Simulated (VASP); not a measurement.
# CdS (Greenockite) (P6_3mc) in VASP: a series of runs

The runs below take CdS (Greenockite) through single point, with LDA, PBE.

All numbers are computed with VASP 6.6.1; they aren't measurements. Logs are shortened: lines on timing, memory, paths and dates and some standing lists are left out, and cuts for length are marked.

**What was measured.**

“Isotope dependence of band-gap energy”, 2008, arxiv:0807.2152 quotes, for a bulk crystal of CdS: band gap 2.5809 ± 0.0002 eV.

How close the calculation comes is told below.

## 1. The cell of the first run

It takes space group P6_3mc (No. 186, hexagonal). Conventional cell: a = 4.094 Å, b = 4.094 Å, c = 6.646 Å, α = 90.00°, β = 90.00°, γ = 120.00°. Within 3.3 Å of Cd (site symmetry 3m) lie 4 S at 2.50 to 2.51 Å. Within 3.3 Å of S (site symmetry 3m) lie 4 Cd at 2.50 to 2.51 Å.

## 2. Single point, LDA (volume changed by -4%)

INCAR reads:

```
  ALGO = Normal
  EDIFF = 1E-6
  ENCUT = 520
  GGA = CA
  ISIF = 2
  ISMEAR = 0
  LASPH = True
  LCHARG = False
  LREAL = False
  LUSENCCL = False
  LWAVE = False
  NBANDS = 26
  NELM = 80
  PREC = Accurate
  SIGMA = 0.01
```

KPOINTS reads:

```
k-points
0
Gamma
  4 4 2
```

POSCAR reads:

```
CdS
1.0
    4.0939120459      0.0000000000      0.0000000000
   -2.0469560229      3.5454318326      0.0000000000
    0.0000000000      0.0000000000      6.6459482979
Cd S
2 2
Direct
    0.3333333333      0.6666666667     -0.0010209770
    0.6666666667      0.3333333333      0.4989790230
    0.3333333333      0.6666666667      0.3760209770
    0.6666666667      0.3333333333      0.8760209770
```

Potentials or basis: VASP PAW LDA potentials, release 64 (Cd, S).

Command:

```sh
> cat potpaw_LDA.64/Cd/POTCAR potpaw_LDA.64/S/POTCAR > POTCAR
> mpirun -np 1 vasp_std > vasp.out
```

OUTCAR:

```text
EDIFF = 1E-6
   ENCUT = 520
   GGA = CA
   ISIF = 2
   ISMEAR = 0
   LASPH = True
   LREAL = False
   NELM = 80
   PREC = Accurate

 ion  position               nearest neighbor table
   1  0.333  0.667  0.999-   4 2.50   4 2.50   4 2.50   3 2.51
   2  0.667  0.333  0.499-   3 2.50   3 2.50   3 2.50   4 2.51
   3  0.333  0.667  0.376-   2 2.50   2 2.50   2 2.50   1 2.51
   4  0.667  0.333  0.876-   1 2.50   1 2.50   1 2.50   2 2.51

  LATTYP: Found a hexagonal cell.
 ALAT       =     4.0939120459
 C/A-ratio  =     1.6233734930

  Lattice vectors:

 A1 = (   4.0939120459,   0.0000000000,   0.0000000000)
 A2 = (  -2.0469560229,   3.5454318326,   0.0000000000)
 A3 = (   0.0000000000,   0.0000000000,   6.6459482979)

Analysis of symmetry for initial positions (statically):
=====================================================================
 Subroutine PRICEL returns:
 Original cell was already a primitive cell.

 Routine SETGRP: Setting up the symmetry group for a
 hexagonal supercell.

 Subroutine GETGRP returns: Found 12 space group operations
 (whereof  6 operations were pure point group operations)
 out of a pool of 24 trial point group operations.

The static configuration has the point symmetry C_3v.
 The point group associated with its full space group is C_6v.

Analysis of symmetry for dynamics (positions and initial velocities):
=====================================================================
 Subroutine PRICEL returns:
 Original cell was already a primitive cell.

 Routine SETGRP: Setting up the symmetry group for a
 hexagonal supercell.

 Subroutine GETGRP returns: Found 12 space group operations
 (whereof  6 operations were pure point group operations)
 out of a pool of 24 trial point group operations.

The dynamic configuration has the point symmetry C_3v.
 The point group associated with its full space group is C_6v.

 Subroutine INISYM returns: Found 12 space group operations
 (whereof  6 operations are pure point group operations),
 and found     1 'primitive' translations

----------------------------------------------------------------------------------------

                                     Primitive cell

  volume of cell :      96.4639

  direct lattice vectors                    reciprocal lattice vectors
     4.093912046  0.000000000  0.000000000     0.244265140  0.141026544 -0.000000000
    -2.046956023  3.545431833  0.000000000     0.000000000  0.282053089  0.000000000
     0.000000000  0.000000000  6.645948298     0.000000000 -0.000000000  0.150467617

  length of vectors
     4.093912046  4.093912046  6.645948298     0.282053089  0.282053089  0.150467617

  position of ions in fractional coordinates (direct lattice)
     0.333333333  0.666666667  0.998979023
     0.666666667  0.333333333  0.498979023
     0.333333333  0.666666667  0.376020977
     0.666666667  0.333333333  0.876020977

  ion indices of the primitive-cell ions
   primitive index   ion index
                 1           1
                 2           2
                 3           3
                 4           4

----------------------------------------------------------------------------------------

 KPOINTS: k-points

Automatic generation of k-mesh.
 Grid dimensions read from file:
 generate k-points for:    4    4    2

 Generating k-lattice:

  Cartesian coordinates                     Fractional coordinates (reciprocal lattice)
     0.061066285  0.035256636 -0.000000000     0.250000000  0.000000000  0.000000000
     0.000000000  0.070513272  0.000000000     0.000000000  0.250000000  0.000000000
     0.000000000 -0.000000000  0.075233808     0.000000000  0.000000000  0.500000000

  Length of vectors
     0.070513272  0.070513272  0.075233808

  Shift w.r.t. Gamma in fractional coordinates (k-lattice)
     0.000000000  0.000000000  0.000000000

 Subroutine IBZKPT returns following result:
 ===========================================

 Found      8 irreducible k-points:

 Following reciprocal coordinates:
            Coordinates               Weight
  0.000000  0.000000  0.000000      1.000000
  0.250000  0.000000  0.000000      6.000000
  0.500000  0.000000  0.000000      3.000000
  0.250000  0.250000  0.000000      6.000000
  0.000000  0.000000  0.500000      1.000000
  0.250000  0.000000  0.500000      6.000000
  0.500000  0.000000  0.500000      3.000000
  0.250000  0.250000  0.500000      6.000000
   k-points           NKPTS =      8   k-points in BZ     NKDIM =      8   number of bands    NBANDS=     26
   number of dos      NEDOS =    301   number of ions     NIONS =      4
   total plane-waves  NPLWV =  45000
   dimension x,y,z NGX =    30 NGY =   30 NGZ =   50
   dimension x,y,z NGXF=    60 NGYF=   60 NGZF=  100
   ions per type =               2   2
   NGX,Y,Z   is equivalent  to a cutoff of  12.18, 12.18, 12.51 a.u.
   NGXF,Y,Z  is equivalent  to a cutoff of  24.36, 24.36, 25.01 a.u.
 SYSTEM =  unknown system
   PREC   = accura    normal or accurate (medium, high low for compatibility)
   ISTART =      0    job   : 0-new  1-cont  2-samecut
   ICHARG =      2    charge: 1-file 2-atom 10-const
   ISPIN  =      1    spin polarized calculation?
   LNONCOLLINEAR =      F non collinear calculations
   LSORBIT =      F    spin-orbit coupling
   LASPH  =      T    aspherical Exc in radial PAW
   ENCUT  =  520.0 eV  38.22 Ry    6.18 a.u.   7.61  7.61 12.36*2*pi/ulx,y,z
   NELM   =     80;   NELMIN=  2; NELMDL= -5     # of ELM steps
   EDIFF  = 0.1E-05   stopping-criterion for ELM
   LREAL  =      F    real-space projection
   EDIFFG = 0.1E-04   stopping-criterion for IOM
   NSW    =      0    number of steps for IOM
   IBRION =     -1    ionic relax: 0-MD 1-quasi-New 2-CG
   NFREE  =      0    steps in history (QN), initial steepest desc. (CG)
   ISIF   =      2    stress and relaxation
   ISYM   =      2    0-nonsym 1-usesym 2-fastsym
   POTIM  = 0.5000    time-step for ionic-motion
   TEBEG  =    0.0;   TEEND  =   0.0 temperature during run
   PSTRESS=    0.0 pullay stress
   NELECT =      36.0000    total number of electrons
   NUPDOWN=      -1.0000    fix difference up-down
   EMIN   =  10.00;   EMAX   =-10.00  energy-range for DOS
   EFERMI =   0.00;   METHOD = LEGACY
   ISMEAR =     0;   SIGMA  =   0.01  broadening in eV -4-tet -1-fermi 0-gaus
   EFERMI_NEDOS =   21; number of points for ismear=-14 and -15
   IALGO  =     38    algorithm
   IMIX   =      4    mixing-type and parameters
     AMIX     =   0.40;   BMIX     =  1.00
     AMIX_MAG =   1.60;   BMIX_MAG =  1.00
  volume/ion in A,a.u.               =      24.12       162.74
  Fermi-wavevector in a.u.,A,eV,Ry     =   1.178657  2.227339 18.901655  1.389232
  Thomas-Fermi vector in A             =   2.314982
   LORBIT       =      0    0 simple, 1 ext, 2 COOP (PROOUT), +10 PAW based schemes
   GGA     = CA    functional components
   LHFCALC =     F    Hartree Fock is set to
   AEXX    =    0.0000 exact exchange contribution
   IVDW    =     0    specifies the selected vdW correction
   LEPSILON=     F    determine dielectric tensor
   LRPA    =     F    only Hartree local field effects (RPA)
 non-spin polarized calculation
 Gauss-broadening in eV      SIGMA  =   0.01
  energy-cutoff  :      520.00
  volume of cell :       96.46
 maximum number of plane-waves:      2618
   NGX = 15   NGY = 15   NGZ = 25

 number of electron      36.0000017 magnetization

 Free energy of the ion-electron system (eV)
  ---------------------------------------------------
  ext. energy  EPLUGINS =         0.00000000
  ---------------------------------------------------
  free energy    TOTEN  =       -14.77623130 eV

  energy without entropy =      -14.77623130  energy(sigma->0) =      -14.77623130

 E-fermi :   1.4870     XC(G=0):  -9.7078

 val. band max:        1.3855796952   @ k =   0.0000   0.0000   0.0000
 cond. band min:       2.4153890196   @ k =   0.0000   0.0000   0.0000
 fundamental gap:      1.0298093244
 Fermi energy:         1.4869884180

 k-point     1 :       0.0000    0.0000    0.0000
  band No.  band energies     occupation
      1     -11.1508      2.00000
      2     -10.6712      2.00000
      3      -6.4923      2.00000
      4      -6.4853      2.00000
      5      -6.4853      2.00000
      6      -6.3947      2.00000
[... 18 lines left out ...]
     25       8.8229      0.00000
     26       8.9596      0.00000

 k-point     2 :       0.2500    0.0000    0.0000
  band No.  band energies     occupation
      1     -10.9357      2.00000
      2     -10.5856      2.00000
      3      -6.4269      2.00000
      4      -6.4089      2.00000
      5      -6.3306      2.00000
      6      -6.2747      2.00000
[... 18 lines left out ...]
     25       9.2467      0.00000
     26       9.7565      0.00000

 k-point     3 :       0.5000    0.0000    0.0000
  band No.  band energies     occupation
      1     -10.6841      2.00000
      2     -10.5345      2.00000
      3      -6.3868      2.00000
      4      -6.3630      2.00000
      5      -6.1669      2.00000
      6      -6.1577      2.00000
[... 18 lines left out ...]
     25       9.6126      0.00000
     26      11.4335      0.00000

 k-point     4 :       0.2500    0.2500    0.0000
  band No.  band energies     occupation
      1     -10.6864      2.00000
      2     -10.5355      2.00000
      3      -6.4090      2.00000
      4      -6.3084      2.00000
      5      -6.2048      2.00000
      6      -6.1740      2.00000
[... 18 lines left out ...]
     25       9.0877      0.00000
     26      10.7600      0.00000

 k-point     5 :       0.0000    0.0000    0.5000
  band No.  band energies     occupation
      1     -10.9063      2.00000
      2     -10.9063      2.00000
      3      -6.4479      2.00000
      4      -6.4479      2.00000
      5      -6.4479      2.00000
      6      -6.4479      2.00000
[... 18 lines left out ...]
     25       8.0242      0.00000
     26       8.0242      0.00000

 k-point     6 :       0.2500    0.0000    0.5000
  band No.  band energies     occupation
      1     -10.7511      2.00000
      2     -10.7511      2.00000
      3      -6.3733      2.00000
      4      -6.3733      2.00000
      5      -6.3445      2.00000
      6      -6.3445      2.00000
[... 18 lines left out ...]
     25       9.0351      0.00000
     26       9.0351      0.00000

 k-point     7 :       0.5000    0.0000    0.5000
  band No.  band energies     occupation
      1     -10.5964      2.00000
      2     -10.5964      2.00000
      3      -6.3573      2.00000
      4      -6.3573      2.00000
      5      -6.2558      2.00000
      6      -6.2558      2.00000
[... 18 lines left out ...]
     25       9.6966      0.00000
     26       9.6966      0.00000

 k-point     8 :       0.2500    0.2500    0.5000
  band No.  band energies     occupation
      1     -10.5979      2.00000
      2     -10.5979      2.00000
      3      -6.3157      2.00000
      4      -6.3157      2.00000
      5      -6.2683      2.00000
      6      -6.2683      2.00000
[... 18 lines left out ...]
     25       9.5084      0.00000
     26       9.5084      0.00000

------------------------ aborting loop because EDIFF is reached ----------------------------------------

  FORCE on cell =-STRESS in cart. coord.  units (eV):
  Direction    XX          YY          ZZ          XY          YZ          ZX
  --------------------------------------------------------------------------------------
  -------------------------------------------------------------------------------------
  Total       -0.0074422     -0.0074422     -0.0798585     -0.0000000      0.0000000      0.0000000
  in kB       -0.1236089     -0.1236089     -1.3263774     -0.0000000      0.0000000      0.0000000
  external PRESSURE =      -0.5245318 kB  Pullay stress =       0.0000000 kB

 VOLUME and BASIS-vectors are now :
 -----------------------------------------------------------------------------
  energy-cutoff  :      520.00
  volume of cell :       96.46
      direct lattice vectors                 reciprocal lattice vectors
     4.093912046  0.000000000  0.000000000     0.244265140  0.141026544 -0.000000000
    -2.046956023  3.545431833  0.000000000     0.000000000  0.282053089  0.000000000
     0.000000000  0.000000000  6.645948298     0.000000000 -0.000000000  0.150467617

 POSITION                                       TOTAL-FORCE (eV/Angst)
 -----------------------------------------------------------------------------------
     -0.00000      2.36362      6.63916         0.000000     -0.000000      0.017929
      2.04696      1.18181      3.31619         0.000000      0.000000      0.017929
     -0.00000      2.36362      2.49902        -0.000000     -0.000000     -0.017929
      2.04696      1.18181      5.82199        -0.000000     -0.000000     -0.017929
 -----------------------------------------------------------------------------------
    total drift:                                0.000000      0.000000      0.001233

  FREE ENERGIE OF THE ION-ELECTRON SYSTEM (eV)
  ---------------------------------------------------
  free  energy   TOTEN  =       -14.7762312997 eV

  energy  without entropy=      -14.7762312997  energy(sigma->0) =      -14.77623130
```

It took 19 s on 1 × NVIDIA H100 80GB with 1 thread of Intel Xeon Platinum 8481C at 2.70GHz (Sapphire Rapids), shared host; peak memory 1.2 GiB.

What came out:

```yaml
Free_energy: -14.7762 eV
Pressure: -0.1 GPa
Largest_force: 0.018 eV/Å
Band_gap_on_the_k_mesh: 1.03 eV, direct
```

Forces on the atoms (eV/Å):
```
Cd   0.000  0.000  0.018
Cd   0.000  0.000  0.018
S    0.000  0.000 -0.018
S    0.000  0.000 -0.018
```

Caveat: the k points lie up to 0.47 Å⁻¹ apart; the cell differs from its parent crystal (volume changed by -4%).

## 3. Single point, LDA

This run uses another cell than the first one, of 25.12 Å³/atom, 1.042 times its volume.

INCAR reads:

```
SYSTEM = CdS
  PREC = Accurate
  ENCUT = 520
  EDIFF = 1E-6
  ISMEAR = 0
  SIGMA = 0.01
  LREAL = .False.
  LASPH = .True.
  NELM = 60
  ALGO = Normal
  ISIF = 2
  LWAVE = .False.
  LCHARG = .True.
  LELF = .True.
  LVHAR = .True.
  NBANDS = 26
  LUSENCCL = .False.
```

KPOINTS reads:

```
Automatic mesh
0
Gamma
  4 4 2
  0 0 0
```

POSCAR reads:

```
CdS
1.0
    4.1500000025      0.0000000000      0.0000000000
   -2.0750000012      3.5940054279      0.0000000000
    0.0000000000      0.0000000000      6.7370000000
Cd S
2 2
Direct
    0.3333333333      0.6666666667     -0.0010526862
    0.6666666667      0.3333333333      0.4989473138
    0.3333333333      0.6666666667      0.3760526862
    0.6666666667      0.3333333333      0.8760526862
```

Potentials or basis: VASP PAW LDA potentials, release 64 (Cd, S).

Command:

```sh
> cat potpaw_LDA.64/Cd/POTCAR potpaw_LDA.64/S/POTCAR > POTCAR
> mpirun -np 1 vasp_std > vasp.out
```

It took 23 s on 1 × NVIDIA H100 80GB with 1 thread of Intel Xeon Platinum 8481C at 2.70GHz (Sapphire Rapids), shared host; peak memory 1.2 GiB.

The run converged. Its results:

* Free energy: -14.7408 eV
* Pressure: -2.6 GPa
* Largest force: 0.017 eV/Å
* Band gap on the k mesh: 0.93 eV, direct

Forces on the atoms (eV/Å):
```
Cd   0.000  0.000  0.017
Cd   0.000  0.000  0.017
S    0.000  0.000 -0.017
S    0.000  0.000 -0.017
```

Stress tensor (GPa, compression positive):
```
-2.57  0.00  0.00
 0.00 -2.57  0.00
 0.00  0.00 -2.68
```

Levels at points of the mesh, in eV from the valence-band top:
```tsv
k point	band 16	band 17	band 18	band 19	band 20	band 21
(0.00, 0.00, 0.00)	-0.04	0.00	0.00	0.93	2.53	6.27
(0.50, 0.00, 0.00)	-1.89	-1.31	-0.76	3.51	3.65	4.90
(0.00, 0.00, 0.50)	-0.40	-0.40	-0.40	2.61	2.61	5.96
(0.50, 0.00, 0.50)	-1.36	-1.33	-1.33	3.25	3.25	5.18
```

Caveat: the k points lie up to 0.47 Å⁻¹ apart. A hybrid or GW would open this gap; LDA tends to underestimate it.

## 4. Single point, PBE

This run uses another cell than the first one, of 25.12 Å³/atom, 1.042 times its volume.

INCAR reads:

```
SYSTEM = CdS
PREC = Accurate ; ENCUT = 520
EDIFF = 1E-7 ; ISMEAR = 0
SIGMA = 0.01 ; LREAL = .False.
LASPH = .True. ; NELM = 80
ALGO = Normal ; ISIF = 2
LWAVE = .False. ; LCHARG = .False.
GGA = PE ; NBANDS = 26
```

KPOINTS reads:

```
Automatic mesh
0
Gamma
  12 12 4
  0 0 0
```

POSCAR reads:

```
CdS
1.0
    4.1500000025      0.0000000000      0.0000000000
   -2.0750000012      3.5940054279      0.0000000000
    0.0000000000      0.0000000000      6.7370000000
Cd S
2 2
Direct
    0.3333333333      0.6666666667     -0.0010526850
    0.6666666667      0.3333333333      0.4989473150
    0.3333333333      0.6666666667      0.3760526850
    0.6666666667      0.3333333333      0.8760526850
```

Potentials or basis: VASP PAW PBE potentials, release 64 (Cd, S).

Command:

```sh
> cat potpaw_PBE.64/Cd/POTCAR potpaw_PBE.64/S/POTCAR > POTCAR
> mpirun -np 1 vasp_std > vasp.out
```

Wall time 80 s (1 thread of AMD EPYC 9R45 (Zen 5), shared host); peak memory 0.26 GiB.

The run converged. Its results:

- Free energy: -12.2689 eV
- Pressure: 2.4 GPa
- Band gap on the k mesh: 1.20 eV, direct

Stress tensor (GPa, compression positive):
```
2.37 0.00 0.00
0.00 2.37 0.00
0.00 0.00 2.49
```

Levels at points of the mesh, in eV from the valence-band top:
| k point | band 14 | band 15 | band 16 | band 17 | band 18 | band 19 | band 20 | band 21 | band 22 | band 23 |
| --- | --- | --- | --- | --- | --- | --- | --- | --- | --- | --- |
| (0.00, 0.00, 0.00) | -0.75 | -0.75 | -0.04 | 0.00 | 0.00 | 1.20 | 2.77 | 6.47 | 6.47 | 6.81 |
| (0.50, 0.00, 0.00) | -3.48 | -2.60 | -1.85 | -1.26 | -0.74 | 3.71 | 3.88 | 5.12 | 6.39 | 7.04 |
| (0.00, 0.00, 0.50) | -2.43 | -0.39 | -0.39 | -0.39 | -0.39 | 2.84 | 2.84 | 6.19 | 6.19 | 6.82 |
| (0.50, 0.00, 0.50) | -4.09 | -1.33 | -1.33 | -1.30 | -1.30 | 3.49 | 3.49 | 5.38 | 5.38 | 7.90 |

## 5. Overview

| level | potentials or basis | cell | k mesh | gap on the mesh (eV) | pressure (GPa) | largest force (eV/Å) |
| --- | --- | --- | --- | --- | --- | --- |
| LDA | VASP PAW LDA potentials, release 64 (Cd, S) | a = 4.094, b = 4.094, c = 6.646 Å, angles 90.0, 90.0, 120.0°, 4 atoms | 4 × 4 × 2 | 1.03 | -0.1 | 0.02 |
| LDA | VASP PAW LDA potentials, release 64 (Cd, S) | a = 4.150, b = 4.150, c = 6.737 Å, angles 90.0, 90.0, 120.0°, 4 atoms | 4 × 4 × 2 | 0.93 | -2.6 | 0.02 |
| PBE | VASP PAW PBE potentials, release 64 (Cd, S) | a = 4.150, b = 4.150, c = 6.737 Å, angles 90.0, 90.0, 120.0°, 4 atoms | 12 × 12 × 4 | 1.20 | 2.4 | - |

Alike in all rows: task single point; no spin polarisation; cutoff (eV) 520; smearing gaussian 0.01 eV.

Caveats: some runs use coarse meshes.

Absolute energies hang on the potentials; compare differences alone.

## 6. Comparison with measurements

Step 4. Against the measured gap of CdS, 2.5809 eV (quoted in “Isotope dependence of band-gap energy”, 2008, arxiv:0807.2152), the calculated 1.20 eV is off by -1.38 eV. So large a miss can be the level of theory's own, or it may mean another phase, state or a wrong row. Spin-orbit coupling on Cd is left out. The value is that of PBE on a finite k mesh, which can miss the band edges, without temperature or zero-point motion. Semilocal functionals fall short of measured gaps as a rule.
